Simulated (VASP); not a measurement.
# LiMg3 (Pm-3m) in VASP: further runs

One crystal, LiMg3, is run at these levels: PBEsol; tasks: single point.

Program: VASP 6.6.1. These are calculated values, not measurements. Logs are shortened: lines on timing, memory, paths and dates and some standing lists are left out, and cuts for length are marked.

## 1. Starting point

It takes space group Pm-3m (No. 221, cubic). The conventional cell has a = 4.416 Å, b = 4.416 Å, c = 4.416 Å, α = 90.00°, β = 90.00°, γ = 90.00°. Around Li (site symmetry m-3m) lie 12 Mg at 3.12 Å. Mg (site symmetry 4/mmm) is surrounded by 4 Li at 3.12 Å and 8 Mg at 3.12 Å.

The cell comes from a database or a generator and needn't be the stable form of this composition.

## 2. Single point, PBEsol

Contents of INCAR:

```
PREC = Accurate
ENCUT = 520
EDIFF = 1E-6
ISMEAR = 1
SIGMA = 0.1
LREAL = F
LASPH = T
NELM = 100
ALGO = Fast
ISIF = 2
LWAVE = F
LCHARG = F
GGA = PS
NBANDS = 12
```

Contents of KPOINTS:

```
Automatic mesh
0
Gamma
  6 6 6
```

Contents of POSCAR:

```
LiMg3
1.0
    4.4155903308      0.0000000000      0.0000000000
    0.0000000000      4.4155903308      0.0000000000
    0.0000000000      0.0000000000      4.4155903308
Li Mg
1 3
Direct
    0.0000000000      0.0000000000      0.0000000000
    0.5000000000      0.5000000000      0.0000000000
    0.5000000000      0.0000000000      0.5000000000
    0.0000000000      0.5000000000      0.5000000000
```

Potentials or basis: VASP PAW PBE potentials, release 64 (Li_sv, Mg).

Run with:

```console
cat potpaw_PBE.64/Li_sv/POTCAR potpaw_PBE.64/Mg/POTCAR > POTCAR
mpirun -np 1 vasp_std > vasp.out
```

OUTCAR:

```text
PREC = Accurate
   ENCUT = 520
   EDIFF = 1E-6
   ISMEAR = 1
   LREAL = F
   LASPH = T
   NELM = 100
   ISIF = 2
   GGA = PS

 ion  position               nearest neighbor table
   1  0.000  0.000  0.000-   2 3.12   3 3.12   4 3.12   3 3.12   4 3.12   2 3.12   4 3.12   4 3.12
                             2 3.12   3 3.12   3 3.12   2 3.12
   2  0.500  0.500  0.000-   1 3.12   3 3.12   4 3.12   3 3.12   4 3.12   1 3.12   3 3.12   3 3.12
                             1 3.12   4 3.12   4 3.12   1 3.12
   3  0.500  0.000  0.500-   1 3.12   2 3.12   4 3.12   1 3.12   2 3.12   2 3.12   4 3.12   2 3.12
                             1 3.12   4 3.12   1 3.12   4 3.12
   4  0.000  0.500  0.500-   1 3.12   2 3.12   3 3.12   1 3.12   2 3.12   1 3.12   3 3.12   1 3.12
                             2 3.12   3 3.12   2 3.12   3 3.12

  LATTYP: Found a simple cubic cell.
 ALAT       =     4.4155903308

  Lattice vectors:

 A1 = (   4.4155903308,   0.0000000000,   0.0000000000)
 A2 = (   0.0000000000,   4.4155903308,   0.0000000000)
 A3 = (   0.0000000000,   0.0000000000,   4.4155903308)

Analysis of symmetry for initial positions (statically):
=====================================================================
 Subroutine PRICEL returns:
 Original cell was already a primitive cell.

 Routine SETGRP: Setting up the symmetry group for a
 simple cubic supercell.

 Subroutine GETGRP returns: Found 48 space group operations
 (whereof 48 operations were pure point group operations)
 out of a pool of 48 trial point group operations.

The static configuration has the point symmetry O_h .

Analysis of symmetry for dynamics (positions and initial velocities):
=====================================================================
 Subroutine PRICEL returns:
 Original cell was already a primitive cell.

 Routine SETGRP: Setting up the symmetry group for a
 simple cubic supercell.

 Subroutine GETGRP returns: Found 48 space group operations
 (whereof 48 operations were pure point group operations)
 out of a pool of 48 trial point group operations.

The dynamic configuration has the point symmetry O_h .

 Subroutine INISYM returns: Found 48 space group operations
 (whereof 48 operations are pure point group operations),
 and found     1 'primitive' translations

----------------------------------------------------------------------------------------

                                     Primitive cell

  volume of cell :      86.0927

  direct lattice vectors                    reciprocal lattice vectors
     4.415590331  0.000000000  0.000000000     0.226470285  0.000000000  0.000000000
     0.000000000  4.415590331  0.000000000     0.000000000  0.226470285  0.000000000
     0.000000000  0.000000000  4.415590331     0.000000000  0.000000000  0.226470285

  length of vectors
     4.415590331  4.415590331  4.415590331     0.226470285  0.226470285  0.226470285

  position of ions in fractional coordinates (direct lattice)
     0.000000000  0.000000000  0.000000000
     0.500000000  0.500000000  0.000000000
     0.500000000  0.000000000  0.500000000
     0.000000000  0.500000000  0.500000000

  ion indices of the primitive-cell ions
   primitive index   ion index
                 1           1
                 2           2
                 3           3
                 4           4

----------------------------------------------------------------------------------------

 KPOINTS: Automatic mesh

Automatic generation of k-mesh.
 Grid dimensions read from file:
 generate k-points for:    6    6    6

 Generating k-lattice:

  Cartesian coordinates                     Fractional coordinates (reciprocal lattice)
     0.037745047  0.000000000  0.000000000     0.166666667  0.000000000  0.000000000
     0.000000000  0.037745047  0.000000000     0.000000000  0.166666667  0.000000000
     0.000000000  0.000000000  0.037745047     0.000000000  0.000000000  0.166666667

  Length of vectors
     0.037745047  0.037745047  0.037745047

  Shift w.r.t. Gamma in fractional coordinates (k-lattice)
     0.000000000  0.000000000  0.000000000

 Subroutine IBZKPT returns following result:
 ===========================================

 Found     20 irreducible k-points:

 Following reciprocal coordinates:
            Coordinates               Weight
  0.000000  0.000000  0.000000      1.000000
  0.166667  0.000000  0.000000      6.000000
  0.333333  0.000000  0.000000      6.000000
  0.500000  0.000000  0.000000      3.000000
  0.166667  0.166667  0.000000     12.000000
  0.333333  0.166667  0.000000     24.000000
[... 12 lines left out ...]
  0.500000  0.500000  0.333333      6.000000
  0.500000  0.500000  0.500000      1.000000
   k-points           NKPTS =     20   k-points in BZ     NKDIM =     20   number of bands    NBANDS=     12
   number of dos      NEDOS =    301   number of ions     NIONS =      4
   total plane-waves  NPLWV =  46656
   dimension x,y,z NGX =    36 NGY =   36 NGZ =   36
   dimension x,y,z NGXF=    72 NGYF=   72 NGZF=   72
   ions per type =               1   3
   NGX,Y,Z   is equivalent  to a cutoff of  13.55, 13.55, 13.55 a.u.
   NGXF,Y,Z  is equivalent  to a cutoff of  27.11, 27.11, 27.11 a.u.
 SYSTEM =  unknown system
   PREC   = accura    normal or accurate (medium, high low for compatibility)
   ISTART =      0    job   : 0-new  1-cont  2-samecut
   ICHARG =      2    charge: 1-file 2-atom 10-const
   ISPIN  =      1    spin polarized calculation?
   LNONCOLLINEAR =      F non collinear calculations
   LSORBIT =      F    spin-orbit coupling
   LASPH  =      T    aspherical Exc in radial PAW
   ENCUT  =  520.0 eV  38.22 Ry    6.18 a.u.   8.21  8.21  8.21*2*pi/ulx,y,z
   NELM   =    100;   NELMIN=  2; NELMDL= -5     # of ELM steps
   EDIFF  = 0.1E-05   stopping-criterion for ELM
   LREAL  =      F    real-space projection
   EDIFFG = 0.1E-04   stopping-criterion for IOM
   NSW    =      0    number of steps for IOM
   IBRION =     -1    ionic relax: 0-MD 1-quasi-New 2-CG
   NFREE  =      0    steps in history (QN), initial steepest desc. (CG)
   ISIF   =      2    stress and relaxation
   ISYM   =      2    0-nonsym 1-usesym 2-fastsym
   POTIM  = 0.5000    time-step for ionic-motion
   TEBEG  =    0.0;   TEEND  =   0.0 temperature during run
   PSTRESS=    0.0 pullay stress
   NELECT =       9.0000    total number of electrons
   NUPDOWN=      -1.0000    fix difference up-down
   EMIN   =  10.00;   EMAX   =-10.00  energy-range for DOS
   EFERMI =   0.00;   METHOD = LEGACY
   ISMEAR =     1;   SIGMA  =   0.10  broadening in eV -4-tet -1-fermi 0-gaus
   EFERMI_NEDOS =   21; number of points for ismear=-14 and -15
   IALGO  =     68    algorithm
   IMIX   =      4    mixing-type and parameters
     AMIX     =   0.40;   BMIX     =  1.00
     AMIX_MAG =   1.60;   BMIX_MAG =  1.00
  volume/ion in A,a.u.               =      21.52       145.25
  Fermi-wavevector in a.u.,A,eV,Ry     =   0.771200  1.457356  8.092053  0.594749
  Thomas-Fermi vector in A             =   1.872567
   LORBIT       =      0    0 simple, 1 ext, 2 COOP (PROOUT), +10 PAW based schemes
   GGA     = PS    functional components
   LHFCALC =     F    Hartree Fock is set to
   AEXX    =    0.0000 exact exchange contribution
   IVDW    =     0    specifies the selected vdW correction
   LEPSILON=     F    determine dielectric tensor
   LRPA    =     F    only Hartree local field effects (RPA)
 non-spin polarized calculation
 RMM-DIIS sequential band-by-band and
 Methfessel and Paxton  Order N= 1 SIGMA  =   0.10
  energy-cutoff  :      520.00
  volume of cell :       86.09
 maximum number of plane-waves:      2360
 NGX is ok and might be reduce to    36
   NGX = 17   NGY = 17   NGZ = 17

 number of electron       9.0000000 magnetization

 Free energy of the ion-electron system (eV)
  ---------------------------------------------------
  ext. energy  EPLUGINS =         0.00000000
  ---------------------------------------------------
  free energy    TOTEN  =        -7.24176056 eV

  energy without entropy =       -7.24117222  energy(sigma->0) =       -7.24156445

 E-fermi :   2.3088     XC(G=0):  -8.3166

 val. band max:        2.1071181580   @ k =   0.3333   0.3333   0.1667
 cond. band min:       2.3178889999   @ k =   0.3333   0.3333   0.0000
 fundamental gap:      0.2107708420
 Fermi energy:         2.3087968017

 k-point     1 :       0.0000    0.0000    0.0000
  band No.  band energies     occupation
      1     -43.4184      2.00000
      2      -4.1608      2.00000
      3       2.4622     -0.05226
      4       2.4622     -0.05226
      5       2.4622     -0.05226
      6       3.7558     -0.00000
      7       3.7558     -0.00000
      8       4.3260      0.00000
      9       9.3028      0.00000
     10       9.3031      0.00000
     11       9.3031      0.00000
     12       9.6182      0.00000

 k-point     2 :       0.1667    0.0000    0.0000
  band No.  band energies     occupation
      1     -43.4184      2.00000
      2      -3.9608      2.00000
      3       0.9032      2.00000
      4       2.6574     -0.00001
      5       2.6574     -0.00001
      6       3.9564     -0.00000
      7       4.2357     -0.00000
      8       5.8570      0.00000
      9       7.3632      0.00000
     10       7.3632      0.00000
     11       8.9006      0.00000
     12       9.1041      0.00000
[... 241 lines left out ...]
 k-point    19 :       0.5000    0.5000    0.3333
  band No.  band energies     occupation
      1     -43.4182      2.00000
      2      -0.1591      2.00000
      3       0.1556      2.00000
      4       0.1556      2.00000
      5       0.8598      2.00000
      6       2.4259     -0.06996
      7       2.6515     -0.00001
      8       2.6515     -0.00001
      9       4.0734     -0.00000
     10      11.9935      0.00000
     11      12.0542      0.00000
     12      12.4175      0.00000

 k-point    20 :       0.5000    0.5000    0.5000
  band No.  band energies     occupation
      1     -43.4182      2.00000
      2       0.5172      2.00000
      3       1.0482      2.00000
      4       1.0482      2.00000
      5       1.0482      2.00000
      6       1.3618      2.00000
      7       1.3618      2.00000
      8       1.3618      2.00000
      9       3.5767     -0.00000
     10      14.1901      0.00000
     11      14.1939      0.00000
     12      14.1958      0.00000

------------------------ aborting loop because EDIFF is reached ----------------------------------------

  FORCE on cell =-STRESS in cart. coord.  units (eV):
  Direction    XX          YY          ZZ          XY          YZ          ZX
  --------------------------------------------------------------------------------------
  -------------------------------------------------------------------------------------
  Total       -0.0098445     -0.0098445     -0.0098445      0.0000000      0.0000000     -0.0000000
  in kB       -0.1832050     -0.1832050     -0.1832050      0.0000000      0.0000000     -0.0000000
  external PRESSURE =      -0.1832050 kB  Pullay stress =       0.0000000 kB

 VOLUME and BASIS-vectors are now :
 -----------------------------------------------------------------------------
  energy-cutoff  :      520.00
  volume of cell :       86.09
      direct lattice vectors                 reciprocal lattice vectors
     4.415590331  0.000000000  0.000000000     0.226470285  0.000000000  0.000000000
     0.000000000  4.415590331  0.000000000     0.000000000  0.226470285  0.000000000
     0.000000000  0.000000000  4.415590331     0.000000000  0.000000000  0.226470285

 POSITION                                       TOTAL-FORCE (eV/Angst)
 -----------------------------------------------------------------------------------
      0.00000      0.00000      0.00000         0.000000      0.000000      0.000000
      2.20780      2.20780      0.00000         0.000000      0.000000      0.000000
      2.20780      0.00000      2.20780         0.000000      0.000000      0.000000
      0.00000      2.20780      2.20780         0.000000      0.000000      0.000000
 -----------------------------------------------------------------------------------
    total drift:                                0.000000     -0.000000     -0.000000

  FREE ENERGIE OF THE ION-ELECTRON SYSTEM (eV)
  ---------------------------------------------------
  free  energy   TOTEN  =        -7.2417605643 eV

  energy  without entropy=       -7.2411722201  energy(sigma->0) =       -7.24156445
```

Run time: 22 s. Hardware: 1 thread of Intel Xeon Platinum 8488C (Sapphire Rapids), shared host; peak memory 0.2 GiB.

Results:

```
Free energy            : -7.2418 eV
Band gap on the k mesh : none (metal or under the smearing width)
```

Caveat: the cutoff is under 1.25 times the usual one of these potentials, so pressure, stress and relaxed cells hold a basis-set (Pulay) error; the PAW data sets were made with another functional, which shifts forces and pressure a little.

## 3. Single point, PBEsol

This run uses another cell than the first one, of 21.46 Å³/atom, 0.997 times its volume.

Contents of INCAR:

```
SYSTEM = LiMg3
ALGO     = Normal         ! electronic algorithm
EDIFF    = 1E-7           ! SCF threshold, eV
ENCUT    = 520            ! plane-wave cutoff, eV
GGA      = PS             ! functional
ISIF     = 2              ! what is computed and relaxed
ISMEAR   = 1              ! smearing method
LASPH    = .TRUE.         ! aspherical terms in the spheres
LCHARG   = .FALSE.        ! write CHGCAR
LREAL    = .FALSE.        ! projectors in reciprocal space
LWAVE    = .FALSE.        ! write WAVECAR
NBANDS   = 12             ! bands
NELM     = 100            ! most SCF steps
PREC     = Accurate       ! precision mode
SIGMA    = 0.1            ! smearing width, eV
```

Contents of KPOINTS:

```
k-points
0
G
  6 6 6
  0 0 0
```

Contents of POSCAR:

```
LiMg3
1.0
    4.4110690000      0.0000000000      0.0000000000
    0.0000000000      4.4110690000      0.0000000000
    0.0000000000      0.0000000000      4.4110690000
Li Mg
1 3
Direct
    0.0000000000      0.0000000000      0.0000000000
    0.5000000000      0.5000000000      0.0000000000
    0.5000000000      0.0000000000      0.5000000000
    0.0000000000      0.5000000000      0.5000000000
```

Potentials or basis: VASP PAW PBE potentials, release 64 (Li_sv, Mg).

Run with:

```console
cat potpaw_PBE.64/Li_sv/POTCAR potpaw_PBE.64/Mg/POTCAR > POTCAR
mpirun -np 1 vasp_std > vasp.out
```

Run time: 15 s. Hardware: 1 thread of Intel Xeon Platinum 8488C (Sapphire Rapids), shared host; peak memory 0.2 GiB.

The run converged. Its results:

```yaml
Free_energy: -7.2417 eV
Band_gap_on_the_k_mesh: none (metal or under the smearing width)
```

Levels at points of the mesh, in eV from the Fermi level:
| k point | band 1 | band 2 | band 3 | band 4 | band 5 | band 6 | band 7 | band 8 | band 9 | band 10 |
| --- | --- | --- | --- | --- | --- | --- | --- | --- | --- | --- |
| (0.00, 0.00, 0.00) | -45.72 | -6.48 | 0.15 | 0.15 | 0.15 | 1.45 | 1.45 | 2.02 | 7.00 | 7.00 |
| (0.50, 0.00, 0.00) | -45.72 | -5.02 | -4.18 | 1.85 | 1.85 | 1.99 | 1.99 | 2.25 | 2.76 | 4.16 |
| (0.50, 0.50, 0.00) | -45.72 | -3.26 | -2.99 | -2.99 | -1.84 | 3.33 | 3.76 | 3.86 | 3.86 | 4.98 |
| (0.50, 0.50, 0.50) | -45.72 | -1.80 | -1.26 | -1.26 | -1.26 | -0.94 | -0.94 | -0.94 | 1.27 | 11.90 |

Caveat: the cutoff is under 1.25 times the usual one of these potentials, so pressure, stress and relaxed cells hold a basis-set (Pulay) error; the PAW data sets were made with another functional, which shifts forces and pressure a little.

## 4. Single point, PBEsol

Contents of INCAR:

```
SYSTEM = LiMg3
PREC = Accurate
ENCUT = 520
EDIFF = 1E-6
ISMEAR = 1
SIGMA = 0.1
LREAL = .FALSE.
LASPH = .TRUE.
NELM = 100
ALGO = Normal
ISIF = 2
LWAVE = .FALSE.
LCHARG = .FALSE.
GGA = PS
NBANDS = 12
```

Contents of KPOINTS:

```
regular mesh
0
G
  6 6 6
  0 0 0
```

Contents of POSCAR:

```
LiMg3
1.0
    4.4155903304      0.0000000000      0.0000000000
    0.0000000000      4.4155903304      0.0000000000
    0.0000000000      0.0000000000      4.4155903304
Li Mg
1 3
Direct
    0.0000000000      0.0000000000      0.0000000000
    0.5000000000      0.5000000000      0.0000000000
    0.5000000000      0.0000000000      0.5000000000
    0.0000000000      0.5000000000      0.5000000000
```

Run with:

```console
cat potpaw_PBE.64/Li_sv/POTCAR potpaw_PBE.64/Mg/POTCAR > POTCAR
mpirun -np 1 vasp_std > vasp.out
```

It took 13 s on 1 thread of Intel Xeon Platinum 8488C (Sapphire Rapids), shared host; peak memory 0.19 GiB.

It converged, with:

- Free energy: -7.2418 eV
- Band gap on the k mesh: none (metal or under the smearing width)

Levels at points of the mesh, in eV from the Fermi level:
```csv
k point,band 3,band 4,band 5,band 6,band 7,band 8
"(0.00, 0.00, 0.00)",0.15,0.15,0.15,1.45,1.45,2.02
"(0.50, 0.00, 0.00)",-4.18,1.85,1.85,1.99,1.99,2.25
"(0.50, 0.50, 0.00)",-2.99,-2.99,-1.84,3.32,3.76,3.85
"(0.50, 0.50, 0.50)",-1.26,-1.26,-1.26,-0.95,-0.95,-0.95
```

Caveat: the cutoff is under 1.25 times the usual one of these potentials, so pressure, stress and relaxed cells hold a basis-set (Pulay) error; the PAW data sets were made with another functional, which shifts forces and pressure a little.

## 5. Single point, PBEsol

This run uses another cell than the first one, of 21.46 Å³/atom, 0.997 times its volume.

Contents of INCAR:

```
SYSTEM = LiMg3
  ALGO = Normal
  EDIFF = 1E-6
  ENCUT = 520
  GGA = PS
  ISIF = 2
  ISMEAR = 1
  LASPH = .True.
  LCHARG = .False.
  LREAL = .False.
  LWAVE = .False.
  NBANDS = 12
  NELM = 100
  PREC = Accurate
  SIGMA = 0.1
```

Contents of KPOINTS:

```
k-points
0
Gamma
  6 6 6
  0 0 0
```

Contents of POSCAR:

```
LiMg3
1.0
    4.4110690000      0.0000000000      0.0000000000
    0.0000000000      4.4110690000      0.0000000000
    0.0000000000      0.0000000000      4.4110690000
Li Mg
1 3
Direct
    0.0000000000      0.0000000000      0.0000000000
    0.5000000000      0.5000000000      0.0000000000
    0.5000000000      0.0000000000      0.5000000000
    0.0000000000      0.5000000000      0.5000000000
```

Run with:

```console
cat potpaw_PBE.64/Li_sv/POTCAR potpaw_PBE.64/Mg/POTCAR > POTCAR
mpirun -np 1 vasp_std > vasp.out
```

Wall time 15 s (1 thread of Intel Xeon Platinum 8488C (Sapphire Rapids), shared host); peak memory 0.2 GiB.

Results (log left out):

* Free energy: -7.2417 eV
* Band gap on the k mesh: none (metal or under the smearing width)

Levels at points of the mesh, in eV from the Fermi level:
```tsv
k point	band 2	band 3	band 4	band 5	band 6	band 7	band 8	band 9
(0.00, 0.00, 0.00)	-6.48	0.15	0.15	0.15	1.45	1.45	2.02	7.00
(0.50, 0.00, 0.00)	-5.02	-4.18	1.85	1.85	1.99	1.99	2.25	2.76
(0.50, 0.50, 0.00)	-3.26	-2.99	-2.99	-1.84	3.33	3.76	3.86	3.86
(0.50, 0.50, 0.50)	-1.80	-1.26	-1.26	-1.26	-0.94	-0.94	-0.94	1.27
```

Caveat: the cutoff is under 1.25 times the usual one of these potentials, so pressure, stress and relaxed cells hold a basis-set (Pulay) error; the PAW data sets were made with another functional, which shifts forces and pressure a little.
